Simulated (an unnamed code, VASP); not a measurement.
# AlH3 (Pnnm (measured, COD) AlH3, size series): VASP beside the unnamed code

Aim: how closely do two programs agree when they are given the same cell, functional and k mesh? The cell is taken from a series of runs on this material, whose earlier steps may have relaxed, scaled, displaced or heated it; both programs get it as it stands.

Main program and level: unnamed code; plane waves, with VASP 6.6.1 beside it; PBE.

### 1. The starting structure

The cell holds 192 atoms: 48 Al and 144 H. Cell: a = 10.761 Å, b = 14.711 Å, c = 11.550 Å, α = 90.0°, β = 90.0°, γ = 90.0°. It derives from AlH3 (Pnnm (measured, COD)), repeated 2×2×2. As first built, before any earlier steps moved the atoms or strained the cell (in the runner's words): Pnnm (measured, COD) AlH3 (cell 5.381, 7.356, 5.775, 90, 90, 90), 2 x 2 x 2 conventional cells; ideal positions.

### 2. The unnamed code: single point, PBE

The unnamed code runs on its PAW soft_1 files.

With cell and atoms fixed, the geometry can't cause a difference; cores, projectors, grids and the points listed under the comparison can.

File input.yaml:

```yaml
crystal:
  lattice:
    - [10.7612, 0.0, 0.0]
    - [0.0, 14.711, 0.0]
    - [0.0, 0.0, 11.5502]
  atoms:
    - { symbol: Al, position: [0.0, 0.0, 0.24999999999999997] }
    - { symbol: Al, position: [0.25, 0.25, 0.0] }
    - { symbol: Al, position: [0.39371, 0.04243, 0.0] }
    - { symbol: Al, position: [0.10629, 0.45757000000000003, 0.0] }
    - { symbol: Al, position: [0.35629, 0.29243, 0.24999999999999997] }
    - { symbol: Al, position: [0.14371, 0.20757, 0.24999999999999997] }
    - { symbol: H, position: [0.0, 0.25, 0.24999999999999997] }
    - { symbol: H, position: [0.25, 0.0, 0.0] }
    - { symbol: H, position: [0.3811, 0.03885, 0.1544] }
    - { symbol: H, position: [0.1189, 0.46115000000000006, 0.1544] }
    - { symbol: H, position: [0.36890000000000006, 0.28885, 0.09559999999999996] }
    - { symbol: H, position: [0.1311, 0.21115, 0.09559999999999996] }
    - { symbol: H, position: [0.1189, 0.46115000000000006, 0.34559999999999996] }
    - { symbol: H, position: [0.3811, 0.03885, 0.34559999999999996] }
    - { symbol: H, position: [0.1311, 0.21115, 0.4044] }
    - { symbol: H, position: [0.36890000000000006, 0.28885, 0.4044] }
    - { symbol: H, position: [0.046799999999999994, 0.0651, 0.0] }
    - { symbol: H, position: [0.4532, 0.4349, 0.0] }
    - { symbol: H, position: [0.2032, 0.3151, 0.24999999999999997] }
    - { symbol: H, position: [0.2968, 0.18489999999999998, 0.24999999999999997] }
    - { symbol: H, position: [0.3125, 0.13875, 0.0] }
    - { symbol: H, position: [0.1875, 0.36124999999999996, 0.0] }
    - { symbol: H, position: [0.4375, 0.38875000000000004, 0.24999999999999997] }
    - { symbol: H, position: [0.0625, 0.11124999999999999, 0.24999999999999997] }
    - { symbol: Al, position: [0.0, 0.0, 0.7499999999999999] }
    - { symbol: Al, position: [0.25, 0.25, 0.49999999999999994] }
    - { symbol: Al, position: [0.39371, 0.04243, 0.49999999999999994] }
    - { symbol: Al, position: [0.10629, 0.45757000000000003, 0.49999999999999994] }
    - { symbol: Al, position: [0.35629, 0.29243, 0.7499999999999999] }
    - { symbol: Al, position: [0.14371, 0.20757, 0.7499999999999999] }
[... 156 atom lines left out ...]
    - { symbol: H, position: [0.7032, 0.8150999999999999, 0.7499999999999999] }
    - { symbol: H, position: [0.7968000000000001, 0.6849000000000001, 0.7499999999999999] }
    - { symbol: H, position: [0.8125, 0.6387500000000003, 0.49999999999999994] }
    - { symbol: H, position: [0.6875, 0.86125, 0.49999999999999994] }
    - { symbol: H, position: [0.9375, 0.88875, 0.7499999999999999] }
    - { symbol: H, position: [0.5625, 0.6112500000000001, 0.7499999999999999] }
kpoints:
  mp_grid:
    grid: [1, 1, 1]
hamiltonian:
  xc: pbe
  pseudopotentials:
    kind: paw
    xc_functional: pbe
    paw:
      folder: "./paw"
scf:
  occupations:
    method: fixed
output:
  forces: true
  eigenvalues: true
```

The run is started by

```console
$ python sizes.py
```

This run, without the script's others, took 3.1 s on 4 threads of AMD EPYC 9B45 (Zen 5), shared host.

### 3. VASP: single point, PBE

The same cell, functional and mesh now go to VASP, with its own data sets.

Lines of VASP's logs that name or quote its potential files are left out.

File INCAR:

```
SYSTEM = AlH3
PREC = Accurate
ENCUT = 400
EDIFF = 1E-06
NELM = 120
ISMEAR = 0
SIGMA = 0.01
LREAL = Auto
ALGO = Normal
GGA = PE
NBANDS = 278
LORBIT = 11
LWAVE = .FALSE.
LCHARG = .FALSE.
ISIF = 2
LASPH = .TRUE.
GGA_COMPAT = .FALSE.
EFERMI = MIDGAP
```

File POSCAR:

```
AlH3
1.0
   10.7612000000      0.0000000000      0.0000000000
    0.0000000000     14.7110000000      0.0000000000
    0.0000000000      0.0000000000     11.5502000000
Al H
48 144
Direct
    0.0000000000      0.0000000000      0.2500000000
    0.2500000000      0.2500000000      0.0000000000
    0.3937100000      0.0424300000      0.0000000000
    0.1062900000      0.4575700000      0.0000000000
    0.3562900000      0.2924300000      0.2500000000
    0.1437100000      0.2075700000      0.2500000000
    0.0000000000      0.0000000000      0.7500000000
    0.2500000000      0.2500000000      0.5000000000
    0.3937100000      0.0424300000      0.5000000000
    0.1062900000      0.4575700000      0.5000000000
    0.3562900000      0.2924300000      0.7500000000
    0.1437100000      0.2075700000      0.7500000000
    0.0000000000      0.5000000000      0.2500000000
    0.2500000000      0.7500000000      0.0000000000
    0.3937100000      0.5424300000      0.0000000000
    0.1062900000      0.9575700000      0.0000000000
    0.3562900000      0.7924300000      0.2500000000
    0.1437100000      0.7075700000      0.2500000000
    0.0000000000      0.5000000000      0.7500000000
    0.2500000000      0.7500000000      0.5000000000
    0.3937100000      0.5424300000      0.5000000000
    0.1062900000      0.9575700000      0.5000000000
    0.3562900000      0.7924300000      0.7500000000
    0.1437100000      0.7075700000      0.7500000000
    0.5000000000      0.0000000000      0.2500000000
    0.7500000000      0.2500000000      0.0000000000
    0.8937100000      0.0424300000      0.0000000000
    0.6062900000      0.4575700000      0.0000000000
    0.8562900000      0.2924300000      0.2500000000
    0.6437100000      0.2075700000      0.2500000000
[... 156 atom lines left out ...]
    0.7032000000      0.8151000000      0.7500000000
    0.7968000000      0.6849000000      0.7500000000
    0.8125000000      0.6387500000      0.5000000000
    0.6875000000      0.8612500000      0.5000000000
    0.9375000000      0.8887500000      0.7500000000
    0.5625000000      0.6112500000      0.7500000000
```

File KPOINTS:

```
Automatic mesh
0
Gamma
1 1 1
0 0 0
```

Potentials, in the order of the species: Al and H (PBE family, release 64).

The run is started by

```console
$ export OMP_NUM_THREADS=3
$ mpirun -np 1 vasp_gam
```

The log of the run:

```text
[banner, memory and clock lines left out]
running    1 mpi-ranks, on    1 nodes
[...]
Offloading initialized ...    1 GPUs detected
[...]
LDA part: xc-table for (Slater+PW92), standard interpolation
 POSCAR, INCAR and KPOINTS ok, starting setup
[...]
entering main loop
       N       E                     dE             d eps       ncg     rms          rms(c)
DAV:   1     0.871353862254E+03    0.87135E+03   -0.98607E+04   556   0.723E+02
DAV:   2    -0.494163849418E+03   -0.13655E+04   -0.11533E+04   840   0.153E+02
DAV:   3    -0.689434480839E+03   -0.19527E+03   -0.19105E+03   664   0.523E+01
DAV:   4    -0.694773178080E+03   -0.53387E+01   -0.53299E+01   680   0.937E+00
[...]
DAV:  13    -0.658769028352E+03    0.43140E-04   -0.26171E-04   608   0.249E-02    0.164E-02
DAV:  14    -0.658769039585E+03   -0.11233E-04   -0.41652E-05   664   0.874E-03    0.130E-02
DAV:  15    -0.658769040064E+03   -0.47964E-06   -0.39077E-06   640   0.303E-03
   1 F= -.65876904E+03 E0= -.65876904E+03  d E =0.000000E+00
```

OUTCAR, selected parts (step 3):

```text
  FREE ENERGIE OF THE ION-ELECTRON SYSTEM (eV)
  ---------------------------------------------------
  free  energy   TOTEN  =      -658.7690400642 eV

  energy  without entropy=     -658.7690400642  energy(sigma->0) =     -658.76904006
```

The run ends at a pressure of -0.45 GPa, with forces up to 0.77 eV/Å.

### 4. Differences

Known differences besides the potentials themselves: fixed occupations in the unnamed code, narrow Gaussian smearing in VASP; the unnamed code takes its cutoff from its data sets, VASP runs at 400 eV. Total energies have different zeros and are not compared.

The two programs side by side:

```csv
quantity,unnamed code,VASP,difference
gap on the k mesh (eV),3.087,3.071,+0.016
```

Forces on 7 of the 192 atoms, those with the largest forces and the largest differences (eV/Å; atoms numbered as in POSCAR):

```csv
atom,"unnamed code x, y, z","VASP x, y, z"
H59,"0.053, 0.754, 0.000","0.056, 0.767, 0.000"
H60,"-0.053, -0.754, 0.000","-0.056, -0.767, 0.000"
H61,"-0.053, 0.754, 0.000","-0.056, 0.767, 0.000"
H62,"0.053, -0.754, 0.000","0.056, -0.767, 0.000"
H114,"-0.053, -0.754, 0.000","-0.056, -0.767, 0.000"
H115,"-0.053, 0.754, 0.000","-0.056, 0.767, 0.000"
H116,"0.053, -0.754, 0.000","0.056, -0.767, 0.000"
```

The forces differ by 4.3 meV/Å r.m.s., which is 1.2 % of the r.m.s. force of 0.366 eV/Å (both taken over all components). A gap on the mesh is an upper bound, since the band edges may lie between its points.

### 5. Results

```
r.m.s. force difference (single point, PBE) : 1.2 % of the r.m.s. force
```

What this shows: The r.m.s. force difference is 1.2 % of the r.m.s. force (single point, PBE), within the 3 % picked in this series as the mark of a large difference. How closely two codes agree says nothing of how well the functional describes the real material.

[Lines on the potential files, build, host, timing and source positions are cut from VASP's logs without a mark.]

[Logs are printed without paths, hosts, clocks, repeated set-up lines and the standing remarks that a program may print on its own settings, such as how far it seeks lower states.]

[Hosts, paths, dates, database ids (printed as entryN), source tags and the programs' standing remarks are cut or masked in the printed files.]

[VASP runs that did not converge can be left out without a line of their own.]
